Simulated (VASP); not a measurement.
# KCaF3 (Pm-3m) in VASP: relaxation of cell and atoms with r2SCAN

Aim: the relaxation of cell and atoms of KCaF3 with r2SCAN.

Everything below comes from runs of VASP 6.6.1. Logs are shortened: lines on timing, memory, paths and dates and some standing lists are left out, and cuts for length are marked.

## (1) The cell of the first run

The structure is cubic, space group Pm-3m (No. 221). Conventional cell: a = 4.482 Å, b = 4.482 Å, c = 4.482 Å, α = 90.00°, β = 90.00°, γ = 90.00°. K (site symmetry m-3m) has 12 F at 3.17 Å and 8 Ca at 3.88 Å within 4.2 Å. Within 3.0 Å of Ca (site symmetry m-3m) lie 6 F at 2.24 Å. F (site symmetry 4/mmm) has 2 Ca at 2.24 Å within 3.0 Å.

## (2) Relaxation of cell and atoms, r2SCAN

The input, POSCAR:

```
KCaF3
1.0
    4.4817260000      0.0000000000      0.0000000000
    0.0000000000      4.4817260000      0.0000000000
    0.0000000000      0.0000000000      4.4817260000
K Ca F
1 1 3
Direct
    0.5000000000      0.5000000000      0.5000000000
    0.0000000000      0.0000000000      0.0000000000
    0.0000000000      0.5000000000      0.0000000000
    0.0000000000      0.0000000000      0.5000000000
    0.5000000000      0.0000000000      0.0000000000
```

The input, INCAR.step1:

```
PREC = Accurate
ENCUT = 600
ISMEAR = 0
SIGMA = 0.02
LREAL = F
LASPH = T
NELM = 60
GGA = PE
ALGO = Normal
EDIFF = 1E-4
LWAVE = T
LCHARG = F
```

The input, INCAR.step2:

```
PREC = Accurate
ENCUT = 600
EDIFF = 1E-6
ISMEAR = 0
SIGMA = 0.02
LREAL = F
LASPH = T
NELM = 60
ALGO = Normal
ISIF = 3
LWAVE = F
LCHARG = F
METAGGA = R2SCAN
LMIXTAU = T
IBRION = 2
NSW = 100
EDIFFG = -0.01
ISTART = 1
```

The input, KPOINTS:

```
regular mesh
0
Gamma
  6 6 6
```

Potentials or basis: VASP PAW PBE potentials, release 64 (K_sv, Ca_sv, F).

On the command line:

```
> cat potpaw_PBE.64/K_sv/POTCAR potpaw_PBE.64/Ca_sv/POTCAR potpaw_PBE.64/F/POTCAR > POTCAR
> cp INCAR.step1 INCAR
> mpirun -np 1 vasp_std > vasp.out
> cp INCAR.step2 INCAR
> mpirun -np 1 vasp_std > vasp.out
```

OUTCAR:

```text
PREC = Accurate
   ENCUT = 600
   EDIFF = 1E-6
   ISMEAR = 0
   LREAL = F
   LASPH = T
   NELM = 60
   ISIF = 3
   METAGGA = R2SCAN
   IBRION = 2
   NSW = 100
   EDIFFG = -0.01
   ISTART = 1

 ion  position               nearest neighbor table
   1  0.500  0.500  0.500-
   2  0.000  0.000  0.000-   3 2.24   4 2.24   5 2.24   4 2.24   3 2.24   5 2.24
   3  0.000  0.500  0.000-   2 2.24   2 2.24
   4  0.000  0.000  0.500-   2 2.24   2 2.24
   5  0.500  0.000  0.000-   2 2.24   2 2.24

  LATTYP: Found a simple cubic cell.
 ALAT       =     4.4817260000

  Lattice vectors:

 A1 = (   4.4817260000,   0.0000000000,   0.0000000000)
 A2 = (   0.0000000000,   4.4817260000,   0.0000000000)
 A3 = (   0.0000000000,   0.0000000000,   4.4817260000)

Analysis of symmetry for initial positions (statically):
=====================================================================
 Subroutine PRICEL returns:
 Original cell was already a primitive cell.

 Routine SETGRP: Setting up the symmetry group for a
 simple cubic supercell.

 Subroutine GETGRP returns: Found 48 space group operations
 (whereof 48 operations were pure point group operations)
 out of a pool of 48 trial point group operations.

The static configuration has the point symmetry O_h .

Analysis of symmetry for dynamics (positions and initial velocities):
=====================================================================
 Subroutine PRICEL returns:
 Original cell was already a primitive cell.

 Routine SETGRP: Setting up the symmetry group for a
 simple cubic supercell.

 Subroutine GETGRP returns: Found 48 space group operations
 (whereof 48 operations were pure point group operations)
 out of a pool of 48 trial point group operations.

The dynamic configuration has the point symmetry O_h .

 Subroutine INISYM returns: Found 48 space group operations
 (whereof 48 operations are pure point group operations),
 and found     1 'primitive' translations

----------------------------------------------------------------------------------------

                                     Primitive cell

  volume of cell :      90.0194

  direct lattice vectors                    reciprocal lattice vectors
     4.481726000  0.000000000  0.000000000     0.223128322  0.000000000  0.000000000
     0.000000000  4.481726000  0.000000000     0.000000000  0.223128322  0.000000000
     0.000000000  0.000000000  4.481726000     0.000000000  0.000000000  0.223128322

  length of vectors
     4.481726000  4.481726000  4.481726000     0.223128322  0.223128322  0.223128322

  position of ions in fractional coordinates (direct lattice)
     0.500000000  0.500000000  0.500000000
     0.000000000  0.000000000  0.000000000
     0.000000000  0.500000000  0.000000000
     0.000000000  0.000000000  0.500000000
     0.500000000  0.000000000  0.000000000

  ion indices of the primitive-cell ions
   primitive index   ion index
                 1           1
                 2           2
                 3           3
                 4           4
                 5           5

----------------------------------------------------------------------------------------

 KPOINTS: regular mesh

Automatic generation of k-mesh.
 Grid dimensions read from file:
 generate k-points for:    6    6    6

 Generating k-lattice:

  Cartesian coordinates                     Fractional coordinates (reciprocal lattice)
     0.037188054  0.000000000  0.000000000     0.166666667  0.000000000  0.000000000
     0.000000000  0.037188054  0.000000000     0.000000000  0.166666667  0.000000000
     0.000000000  0.000000000  0.037188054     0.000000000  0.000000000  0.166666667

  Length of vectors
     0.037188054  0.037188054  0.037188054

  Shift w.r.t. Gamma in fractional coordinates (k-lattice)
     0.000000000  0.000000000  0.000000000

 Subroutine IBZKPT returns following result:
 ===========================================

 Found     20 irreducible k-points:

 Following reciprocal coordinates:
            Coordinates               Weight
  0.000000  0.000000  0.000000      1.000000
  0.166667  0.000000  0.000000      6.000000
  0.333333  0.000000  0.000000      6.000000
  0.500000  0.000000  0.000000      3.000000
  0.166667  0.166667  0.000000     12.000000
  0.333333  0.166667  0.000000     24.000000
[... 12 lines left out ...]
  0.500000  0.500000  0.333333      6.000000
  0.500000  0.500000  0.500000      1.000000
   k-points           NKPTS =     20   k-points in BZ     NKDIM =     20   number of bands    NBANDS=     24
   number of dos      NEDOS =    301   number of ions     NIONS =      5
   total plane-waves  NPLWV =  46656
   dimension x,y,z NGX =    36 NGY =   36 NGZ =   36
   dimension x,y,z NGXF=    72 NGYF=   72 NGZF=   72
   ions per type =               1   1   3
   NGX,Y,Z   is equivalent  to a cutoff of  13.35, 13.35, 13.35 a.u.
   NGXF,Y,Z  is equivalent  to a cutoff of  26.71, 26.71, 26.71 a.u.
 SYSTEM =  unknown system
   PREC   = accura    normal or accurate (medium, high low for compatibility)
   ISTART =      1    job   : 0-new  1-cont  2-samecut
   ICHARG =      0    charge: 1-file 2-atom 10-const
   ISPIN  =      1    spin polarized calculation?
   LNONCOLLINEAR =      F non collinear calculations
   LSORBIT =      F    spin-orbit coupling
   LASPH  =      T    aspherical Exc in radial PAW
   ENCUT  =  600.0 eV  44.10 Ry    6.64 a.u.   8.95  8.95  8.95*2*pi/ulx,y,z
   NELM   =     60;   NELMIN=  2; NELMDL=  0     # of ELM steps
   EDIFF  = 0.1E-05   stopping-criterion for ELM
   LREAL  =      F    real-space projection
   EDIFFG = -.1E-01   stopping-criterion for IOM
   NSW    =    100    number of steps for IOM
   IBRION =      2    ionic relax: 0-MD 1-quasi-New 2-CG
   NFREE  =      1    steps in history (QN), initial steepest desc. (CG)
   ISIF   =      3    stress and relaxation
   ISYM   =      2    0-nonsym 1-usesym 2-fastsym
   POTIM  = 0.5000    time-step for ionic-motion
   TEBEG  =    0.0;   TEEND  =   0.0 temperature during run
   PSTRESS=    0.0 pullay stress
   NELECT =      40.0000    total number of electrons
   NUPDOWN=      -1.0000    fix difference up-down
   EMIN   =  10.00;   EMAX   =-10.00  energy-range for DOS
   EFERMI =   0.00;   METHOD = LEGACY
   ISMEAR =     0;   SIGMA  =   0.02  broadening in eV -4-tet -1-fermi 0-gaus
   EFERMI_NEDOS =   21; number of points for ismear=-14 and -15
   IALGO  =     38    algorithm
   IMIX   =      4    mixing-type and parameters
     AMIX     =   0.40;   BMIX     =  1.00
     AMIX_MAG =   1.60;   BMIX_MAG =  1.00
  volume/ion in A,a.u.               =      18.00       121.50
  Fermi-wavevector in a.u.,A,eV,Ry     =   1.249250  2.360741 21.233616  1.560627
  Thomas-Fermi vector in A             =   2.383300
   LORBIT       =      0    0 simple, 1 ext, 2 COOP (PROOUT), +10 PAW based schemes
   METAGGA = R2SCAN    functional components
   LHFCALC =     F    Hartree Fock is set to
   AEXX    =    0.0000 exact exchange contribution
   IVDW    =     0    specifies the selected vdW correction
   LEPSILON=     F    determine dielectric tensor
   LRPA    =     F    only Hartree local field effects (RPA)
 conjugate gradient relaxation of ions
 non-spin polarized calculation
 Gauss-broadening in eV      SIGMA  =   0.02
  energy-cutoff  :      600.00
  volume of cell :       90.02
 maximum number of plane-waves:      3028
 NGX is ok and might be reduce to    36
   NGX = 17   NGY = 17   NGZ = 17

--------------------------------------- Ionic step        1  -------------------------------------------

 number of electron      40.0000007 magnetization

 Free energy of the ion-electron system (eV)
  ---------------------------------------------------
  ext. energy  EPLUGINS =         0.00000000
  ---------------------------------------------------
  free energy    TOTEN  =       -40.73804816 eV

  energy without entropy =      -40.73804816  energy(sigma->0) =      -40.73804816

------------------------ aborting loop because EDIFF is reached ----------------------------------------

  FORCE on cell =-STRESS in cart. coord.  units (eV):
  Direction    XX          YY          ZZ          XY          YZ          ZX
  --------------------------------------------------------------------------------------
  -------------------------------------------------------------------------------------
  Total       -1.1002457     -1.1002457     -1.1002457      0.0000000     -0.0000000      0.0000000
  in kB      -19.5823290    -19.5823290    -19.5823290      0.0000000     -0.0000000      0.0000000
  external PRESSURE =     -19.5823290 kB  Pullay stress =       0.0000000 kB

 VOLUME and BASIS-vectors are now :
 -----------------------------------------------------------------------------
  energy-cutoff  :      600.00
  volume of cell :       90.02
      direct lattice vectors                 reciprocal lattice vectors
     4.481726000  0.000000000  0.000000000     0.223128322  0.000000000  0.000000000
     0.000000000  4.481726000  0.000000000     0.000000000  0.223128322  0.000000000
     0.000000000  0.000000000  4.481726000     0.000000000  0.000000000  0.223128322
[... 40 lines left out ...]
 POSITION                                       TOTAL-FORCE (eV/Angst)
 -----------------------------------------------------------------------------------
      2.21707      2.21707      2.21707         0.000000     -0.000000      0.000000
      0.00000      0.00000      0.00000        -0.000000      0.000000      0.000000
      0.00000      2.21707      0.00000         0.000000      0.000000      0.000000
     -0.00000     -0.00000      2.21707        -0.000000     -0.000000      0.000000
      2.21707     -0.00000      0.00000        -0.000000      0.000000      0.000000
 -----------------------------------------------------------------------------------
    total drift:                                0.000000      0.000000     -0.000000

  FREE ENERGIE OF THE ION-ELECTRON SYSTEM (eV)
  ---------------------------------------------------
  free  energy   TOTEN  =       -40.7592478156 eV

  energy  without entropy=      -40.7592478156  energy(sigma->0) =      -40.75924782

--------------------------------------- Ionic step        3  -------------------------------------------

 number of electron      39.9999970 magnetization

 Free energy of the ion-electron system (eV)
  ---------------------------------------------------
  ext. energy  EPLUGINS =         0.00000000
  ---------------------------------------------------
  free energy    TOTEN  =       -40.75999269 eV

  energy without entropy =      -40.75999269  energy(sigma->0) =      -40.75999269

 E-fermi :  -2.9120     XC(G=0):  -9.0835

 val. band max:       -3.0375077129   @ k =   0.5000   0.5000   0.5000
 cond. band min:       4.0682882846   @ k =   0.0000   0.0000   0.0000
 fundamental gap:      7.1057959975
 Fermi energy:        -2.9119531470

 k-point     1 :       0.0000    0.0000    0.0000
  band No.  band energies     occupation
      1     -39.4989      2.00000
      2     -30.6205      2.00000
      3     -23.4003      2.00000
      4     -23.2994      2.00000
      5     -23.2994      2.00000
      6     -19.8002      2.00000
[... 16 lines left out ...]
     23       6.8122      0.00000
     24       6.8122      0.00000
[... 533 lines left out ...]
 POSITION                                       TOTAL-FORCE (eV/Angst)
 -----------------------------------------------------------------------------------
      2.21200      2.21200      2.21200         0.000000     -0.000000      0.000000
      0.00000      0.00000      0.00000        -0.000000      0.000000      0.000000
      0.00000      2.21200      0.00000         0.000000      0.000000      0.000000
     -0.00000     -0.00000      2.21200        -0.000000     -0.000000      0.000000
      2.21200     -0.00000      0.00000        -0.000000      0.000000      0.000000
 -----------------------------------------------------------------------------------
    total drift:                                0.000000      0.000000     -0.000000

  FREE ENERGIE OF THE ION-ELECTRON SYSTEM (eV)
  ---------------------------------------------------
  free  energy   TOTEN  =       -40.7599926946 eV

  energy  without entropy=      -40.7599926946  energy(sigma->0) =      -40.75999269

 reached required accuracy - stopping structural energy minimisation
```

It took 7 min on 1 thread of Intel Xeon Platinum 8259CL at 2.50GHz (Skylake/Cascade Lake), shared host; peak memory 0.26 GiB.

Results:

```yaml
Free_energy: -40.7600 eV
Relaxed_volume: 17.32 Å³/atom
Relaxed_cell: a = 4.424 Å, b = 4.424 Å, c = 4.424 Å, α = 90.00°, β = 90.00°, γ = 90.00°
Space_group_after_relaxing_to_0.1_Å: Pm-3m (No. 221)
Energy_gained_by_relaxing: 4.4 meV/atom
Ionic_steps: 3
Pressure_after_relaxing: 0.0 GPa
Band_gap_on_the_k_mesh: 7.11 eV (least direct gap 7.24 eV)
```

The path:
| step | energy change (eV) | largest force (eV/Å) | pressure (GPa) | volume (Å³) |
| --- | --- | --- | --- | --- |
| 1 | 0.0000 | 0.0000 | -1.96 | 90.02 |
| 2 | -0.0212 | 0.0000 | -0.38 | 87.18 |
| 3 | -0.0219 | 0.0000 | -0.01 | 86.59 |

Final structure:
```
K Ca F
1.0
     4.42400    0.00000    0.00000
     0.00000    4.42400    0.00000
     0.00000    0.00000    4.42400
K Ca F
1 1 3
Cartesian
  2.2120 2.2120 2.2120
  0.0000 0.0000 0.0000
  0.0000 2.2120 0.0000
  0.0000 0.0000 2.2120
  2.2120 0.0000 0.0000
```

Levels at points of the mesh, in eV from the valence-band top:
| k point | band 17 | band 18 | band 19 | band 20 | band 21 | band 22 | band 23 | band 24 |
| --- | --- | --- | --- | --- | --- | --- | --- | --- |
| (0.00, 0.00, 0.00) | -0.40 | -0.14 | -0.14 | -0.14 | 7.11 | 9.85 | 9.85 | 9.85 |
| (0.50, 0.00, 0.00) | -0.64 | -0.53 | -0.21 | -0.21 | 9.21 | 9.90 | 10.25 | 10.73 |
| (0.50, 0.50, 0.00) | -0.58 | -0.58 | -0.40 | -0.01 | 10.22 | 10.48 | 10.48 | 10.53 |
| (0.50, 0.50, 0.50) | -1.31 | 0.00 | 0.00 | 0.00 | 10.71 | 10.71 | 10.71 | 11.14 |

Caveat: the PAW data sets were made with another functional, which shifts forces and pressure a little.
